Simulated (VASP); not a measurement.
# Sn2HBr3 (P3m1) in VASP: a series of runs

Runs on Sn2HBr3. Level: PBE. Tasks: single point.

All numbers are computed with VASP 6.6.1; they aren't measurements. Logs are shortened: lines on timing, memory, paths and dates and some standing lists are left out, and cuts for length are marked.

### 1 The cell of the first run

Symmetry: P3m1, No. 156, trigonal system. Conventional cell: a = 3.981 Å, b = 3.981 Å, c = 13.988 Å, α = 90.00°, β = 90.00°, γ = 120.00°. Within 4.0 Å of Sn (site symmetry 3m) lie 6 Br at 2.99 to 3.02 Å and 6 Sn at 3.98 Å. Within 3.2 Å of Sn (site symmetry 3m) lie 3 H at 2.46 Å and 3 Br at 3.05 Å. H (site symmetry 3m) has 3 Sn at 2.46 Å and 1 Br at 2.88 Å within 3.2 Å. Within 4.1 Å of Br (site symmetry 3m) lie 4 Sn at 3.02 to 4.04 Å and 7 Br at 3.87 to 3.98 Å and 3 H at 3.91 Å. Br (site symmetry 3m) has 3 Sn at 2.99 Å and 7 Br at 3.87 to 3.98 Å within 4.0 Å. Within 3.8 Å of Br (site symmetry 3m) lie 1 H at 2.88 Å and 3 Sn at 3.05 Å.

The cell was generated, and may not be a known phase.

### 2 Single point, PBE

The input, INCAR:

```
SYSTEM = Sn2HBr3
PREC = Accurate
ENCUT = 500
EDIFF = 1E-6
ISMEAR = 0
SIGMA = 0.15
LREAL = .False.
LASPH = .True.
NELM = 120
ALGO = Normal
ISIF = 2
LWAVE = .False.
LCHARG = .False.
GGA = PE
NBANDS = 34
GGA_COMPAT = .False.
```

The input, KPOINTS:

```
Automatic mesh
0
Gamma
  4 4 1
  0 0 0
```

The input, POSCAR:

```
Sn2HBr3
1.0
    3.9814614267      0.0000000033      0.0000000000
   -1.9907307163      3.4480467381      0.0000000000
    0.0000000000      0.0000000000     13.9882846959
Sn H Br
2 1 3
Direct
    0.3333333333      0.6666666667      0.7717159482
    0.0000000000      0.0000000000      0.2002715464
    0.3333333333      0.6666666667      0.1378459083
    0.0000000000      0.0000000000      0.9114352637
    0.0000000000      0.0000000000      0.6348007117
    0.3333333333      0.6666666667      0.3439306017
```

Potentials or basis: VASP PAW PBE potentials, release 64 (Sn_d, H, Br).

The run is started by

```bash
> cat potpaw_PBE.64/Sn_d/POTCAR potpaw_PBE.64/H/POTCAR potpaw_PBE.64/Br/POTCAR > POTCAR
> mpirun -np 1 vasp_std > vasp.out
```

OUTCAR:

```text
SYSTEM = Sn2HBr3
   PREC = Accurate
   ENCUT = 500
   EDIFF = 1E-6
   ISMEAR = 0
   LREAL = .False.
   LASPH = .True.
   NELM = 120
   ISIF = 2
   GGA = PE

 ion  position               nearest neighbor table
   1  0.333  0.667  0.772-   5 2.99   5 2.99   5 2.99   4 3.02   4 3.02   4 3.02
   2  0.000  0.000  0.200-   6 3.05   6 3.05   6 3.05
   3  0.333  0.667  0.138-
   4  0.000  0.000  0.911-   1 3.02   1 3.02   1 3.02
   5  0.000  0.000  0.635-   1 2.99   1 2.99   1 2.99
   6  0.333  0.667  0.344-   2 3.05   2 3.05   2 3.05

  LATTYP: Found a hexagonal cell.
 ALAT       =     3.9814614267
 C/A-ratio  =     3.5133543181

  Lattice vectors:

 A1 = (   3.9814614267,   0.0000000033,   0.0000000000)
 A2 = (  -1.9907307163,   3.4480467381,   0.0000000000)
 A3 = (   0.0000000000,   0.0000000000,  13.9882846959)

Analysis of symmetry for initial positions (statically):
=====================================================================
 Subroutine PRICEL returns:
 Original cell was already a primitive cell.

 Routine SETGRP: Setting up the symmetry group for a
 hexagonal supercell.

 Subroutine GETGRP returns: Found  6 space group operations
 (whereof  6 operations were pure point group operations)
 out of a pool of 24 trial point group operations.

The static configuration has the point symmetry C_3v.

Analysis of symmetry for dynamics (positions and initial velocities):
=====================================================================
 Subroutine PRICEL returns:
 Original cell was already a primitive cell.

 Routine SETGRP: Setting up the symmetry group for a
 hexagonal supercell.

 Subroutine GETGRP returns: Found  6 space group operations
 (whereof  6 operations were pure point group operations)
 out of a pool of 24 trial point group operations.

The dynamic configuration has the point symmetry C_3v.

 Subroutine INISYM returns: Found  6 space group operations
 (whereof  6 operations are pure point group operations),
 and found     1 'primitive' translations

----------------------------------------------------------------------------------------

                                     Primitive cell

  volume of cell :     192.0349

  direct lattice vectors                    reciprocal lattice vectors
     3.981461427  0.000000003  0.000000000     0.251164056  0.145009635  0.000000000
    -1.990730716  3.448046738  0.000000000    -0.000000000  0.290019270  0.000000000
     0.000000000  0.000000000 13.988284696     0.000000000  0.000000000  0.071488393

  length of vectors
     3.981461427  3.981461427 13.988284696     0.290019270  0.290019270  0.071488393

  position of ions in fractional coordinates (direct lattice)
     0.333333333  0.666666667  0.771715948
     0.000000000  0.000000000  0.200271546
     0.333333333  0.666666667  0.137845908
     0.000000000  0.000000000  0.911435264
     0.000000000  0.000000000  0.634800712
     0.333333333  0.666666667  0.343930602

  ion indices of the primitive-cell ions
   primitive index   ion index
                 1           1
                 2           2
                 3           3
                 4           4
                 5           5
                 6           6

----------------------------------------------------------------------------------------

 KPOINTS: Automatic mesh

Automatic generation of k-mesh.
 Grid dimensions read from file:
 generate k-points for:    4    4    1

 Generating k-lattice:

  Cartesian coordinates                     Fractional coordinates (reciprocal lattice)
     0.062791014  0.036252409  0.000000000     0.250000000  0.000000000  0.000000000
    -0.000000000  0.072504818  0.000000000     0.000000000  0.250000000  0.000000000
     0.000000000  0.000000000  0.071488393     0.000000000  0.000000000  1.000000000

  Length of vectors
     0.072504818  0.072504818  0.071488393

  Shift w.r.t. Gamma in fractional coordinates (k-lattice)
     0.000000000  0.000000000  0.000000000

 Subroutine IBZKPT returns following result:
 ===========================================

 Found      4 irreducible k-points:

 Following reciprocal coordinates:
            Coordinates               Weight
  0.000000  0.000000  0.000000      1.000000
  0.250000 -0.000000  0.000000      6.000000
  0.500000 -0.000000  0.000000      3.000000
  0.250000  0.250000  0.000000      6.000000
   k-points           NKPTS =      4   k-points in BZ     NKDIM =      4   number of bands    NBANDS=     34
   number of dos      NEDOS =    301   number of ions     NIONS =      6
   total plane-waves  NPLWV =  97200
   dimension x,y,z NGX =    30 NGY =   30 NGZ =  108
   dimension x,y,z NGXF=    60 NGYF=   60 NGZF=  216
   ions per type =               2   1   3
   NGX,Y,Z   is equivalent  to a cutoff of  12.53, 12.53, 12.84 a.u.
   NGXF,Y,Z  is equivalent  to a cutoff of  25.05, 25.05, 25.67 a.u.
 SYSTEM =  Sn2HBr3
   PREC   = accura    normal or accurate (medium, high low for compatibility)
   ISTART =      0    job   : 0-new  1-cont  2-samecut
   ICHARG =      2    charge: 1-file 2-atom 10-const
   ISPIN  =      1    spin polarized calculation?
   LNONCOLLINEAR =      F non collinear calculations
   LSORBIT =      F    spin-orbit coupling
   LASPH  =      T    aspherical Exc in radial PAW
   ENCUT  =  500.0 eV  36.75 Ry    6.06 a.u.   7.26  7.26 25.50*2*pi/ulx,y,z
   NELM   =    120;   NELMIN=  2; NELMDL= -5     # of ELM steps
   EDIFF  = 0.1E-05   stopping-criterion for ELM
   LREAL  =      F    real-space projection
   EDIFFG = 0.1E-04   stopping-criterion for IOM
   NSW    =      0    number of steps for IOM
   IBRION =     -1    ionic relax: 0-MD 1-quasi-New 2-CG
   NFREE  =      0    steps in history (QN), initial steepest desc. (CG)
   ISIF   =      2    stress and relaxation
   ISYM   =      2    0-nonsym 1-usesym 2-fastsym
   POTIM  = 0.5000    time-step for ionic-motion
   TEBEG  =    0.0;   TEEND  =   0.0 temperature during run
   PSTRESS=    0.0 pullay stress
   NELECT =      50.0000    total number of electrons
   NUPDOWN=      -1.0000    fix difference up-down
   EMIN   =  10.00;   EMAX   =-10.00  energy-range for DOS
   EFERMI =   0.00;   METHOD = LEGACY
   ISMEAR =     0;   SIGMA  =   0.15  broadening in eV -4-tet -1-fermi 0-gaus
   EFERMI_NEDOS =   21; number of points for ismear=-14 and -15
   IALGO  =     38    algorithm
   IMIX   =      4    mixing-type and parameters
     AMIX     =   0.40;   BMIX     =  1.00
     AMIX_MAG =   1.60;   BMIX_MAG =  1.00
  volume/ion in A,a.u.               =      32.01       215.99
  Fermi-wavevector in a.u.,A,eV,Ry     =   1.045373  1.975469 14.868523  1.092806
  Thomas-Fermi vector in A             =   2.180166
   LORBIT       =      0    0 simple, 1 ext, 2 COOP (PROOUT), +10 PAW based schemes
   GGA     = PE    functional components
   LHFCALC =     F    Hartree Fock is set to
   AEXX    =    0.0000 exact exchange contribution
   IVDW    =     0    specifies the selected vdW correction
   LEPSILON=     F    determine dielectric tensor
   LRPA    =     F    only Hartree local field effects (RPA)
 non-spin polarized calculation
 Gauss-broadening in eV      SIGMA  =   0.15
  energy-cutoff  :      500.00
  volume of cell :      192.03
 maximum number of plane-waves:      4893
 NGX is ok and might be reduce to    30
   NGX = 15   NGY = 15   NGZ = 51

 number of electron      50.0000006 magnetization

 Free energy of the ion-electron system (eV)
  ---------------------------------------------------
  ext. energy  EPLUGINS =         0.00000000
  ---------------------------------------------------
  free energy    TOTEN  =       -17.76243802 eV

  energy without entropy =      -17.76235282  energy(sigma->0) =      -17.76239542

 E-fermi :   2.4140     XC(G=0):  -7.8279

 val. band max:        2.0822321519   @ k =   0.0000   0.0000   0.0000
 cond. band min:       2.7987065607   @ k =   0.2500   0.2500   0.0000
 fundamental gap:      0.7164744088
 Fermi energy:         2.4139563195

 k-point     1 :       0.0000    0.0000    0.0000
  band No.  band energies     occupation
      1     -20.1124      2.00000
      2     -20.1124      2.00000
      3     -20.0628      2.00000
      4     -20.0549      2.00000
      5     -20.0549      2.00000
      6     -19.5182      2.00000
[... 26 lines left out ...]
     33       7.7553      0.00000
     34       8.6026      0.00000

 k-point     2 :       0.2500   -0.0000    0.0000
  band No.  band energies     occupation
      1     -20.1155      2.00000
      2     -20.0984      2.00000
      3     -20.0663      2.00000
      4     -20.0569      2.00000
      5     -20.0547      2.00000
      6     -19.5223      2.00000
[... 26 lines left out ...]
     33       8.1259      0.00000
     34       8.8137      0.00000

 k-point     3 :       0.5000   -0.0000    0.0000
  band No.  band energies     occupation
      1     -20.1195      2.00000
      2     -20.0843      2.00000
      3     -20.0774      2.00000
      4     -20.0588      2.00000
      5     -20.0459      2.00000
      6     -19.5272      2.00000
[... 26 lines left out ...]
     33       7.9777      0.00000
     34       8.7476      0.00000

 k-point     4 :       0.2500    0.2500    0.0000
  band No.  band energies     occupation
      1     -20.1099      2.00000
      2     -20.0930      2.00000
      3     -20.0742      2.00000
      4     -20.0620      2.00000
      5     -20.0470      2.00000
      6     -19.5162      2.00000
[... 26 lines left out ...]
     33       8.9741      0.00000
     34       9.2271      0.00000

------------------------ aborting loop because EDIFF is reached ----------------------------------------

  FORCE on cell =-STRESS in cart. coord.  units (eV):
  Direction    XX          YY          ZZ          XY          YZ          ZX
  --------------------------------------------------------------------------------------
  -------------------------------------------------------------------------------------
  Total        0.2739702      0.2739702     -0.3119041     -0.0000000      0.0000000      0.0000000
  in kB        2.2857768      2.2857768     -2.6022655     -0.0000000      0.0000000      0.0000000
  external PRESSURE =       0.6564293 kB  Pullay stress =       0.0000000 kB

 VOLUME and BASIS-vectors are now :
 -----------------------------------------------------------------------------
  energy-cutoff  :      500.00
  volume of cell :      192.03
      direct lattice vectors                 reciprocal lattice vectors
     3.981461427  0.000000003  0.000000000     0.251164056  0.145009635  0.000000000
    -1.990730716  3.448046738  0.000000000    -0.000000000  0.290019270  0.000000000
     0.000000000  0.000000000 13.988284696     0.000000000  0.000000000  0.071488393

 POSITION                                       TOTAL-FORCE (eV/Angst)
 -----------------------------------------------------------------------------------
     -0.00000      2.29870     10.79498        -0.000000     -0.000000     -0.000065
      0.00000      0.00000      2.80146         0.000000     -0.000000      0.036671
     -0.00000      2.29870      1.92823        -0.000000     -0.000000      0.007162
      0.00000      0.00000     12.74942         0.000000     -0.000000     -0.007877
      0.00000      0.00000      8.87977        -0.000000      0.000000      0.006476
     -0.00000      2.29870      4.81100        -0.000000      0.000000     -0.042367
 -----------------------------------------------------------------------------------
    total drift:                                0.000000     -0.000000     -0.000223

  FREE ENERGIE OF THE ION-ELECTRON SYSTEM (eV)
  ---------------------------------------------------
  free  energy   TOTEN  =       -17.7624380248 eV

  energy  without entropy=      -17.7623528228  energy(sigma->0) =      -17.76239542
```

Run time: 44 s. Hardware: 1 thread of Intel Xeon 8481C, shared host; peak memory 0.3 GiB.

Results:

| Item | Value |
| --- | --- |
| Free energy | -17.7624 eV |
| Pressure | 0.1 GPa |
| Largest force | 0.042 eV/Å |
| Band gap on the k mesh | 0.72 eV (least direct gap 1.76 eV) |

Forces in eV/Å, atoms in the order of the input:
```
Sn   0.000  0.000  0.000
Sn   0.000  0.000  0.037
H    0.000  0.000  0.007
Br   0.000  0.000 -0.008
Br   0.000  0.000  0.006
Br   0.000  0.000 -0.042
```

Caveat: the k points lie up to 0.46 Å⁻¹ apart; semilocal functionals underestimate gaps, and a narrow one can read as zero; spin-orbit coupling is left out, which moves the levels of the heavy elements; this functional lacks dispersion, which binds layers or chains, so the pressure and a relaxed spacing across them are unreliable. A k mesh can miss the band edges.

[end of part 1 of 2]

The gap in the log of VASP goes by the Fermi energy; the results here count the filled bands.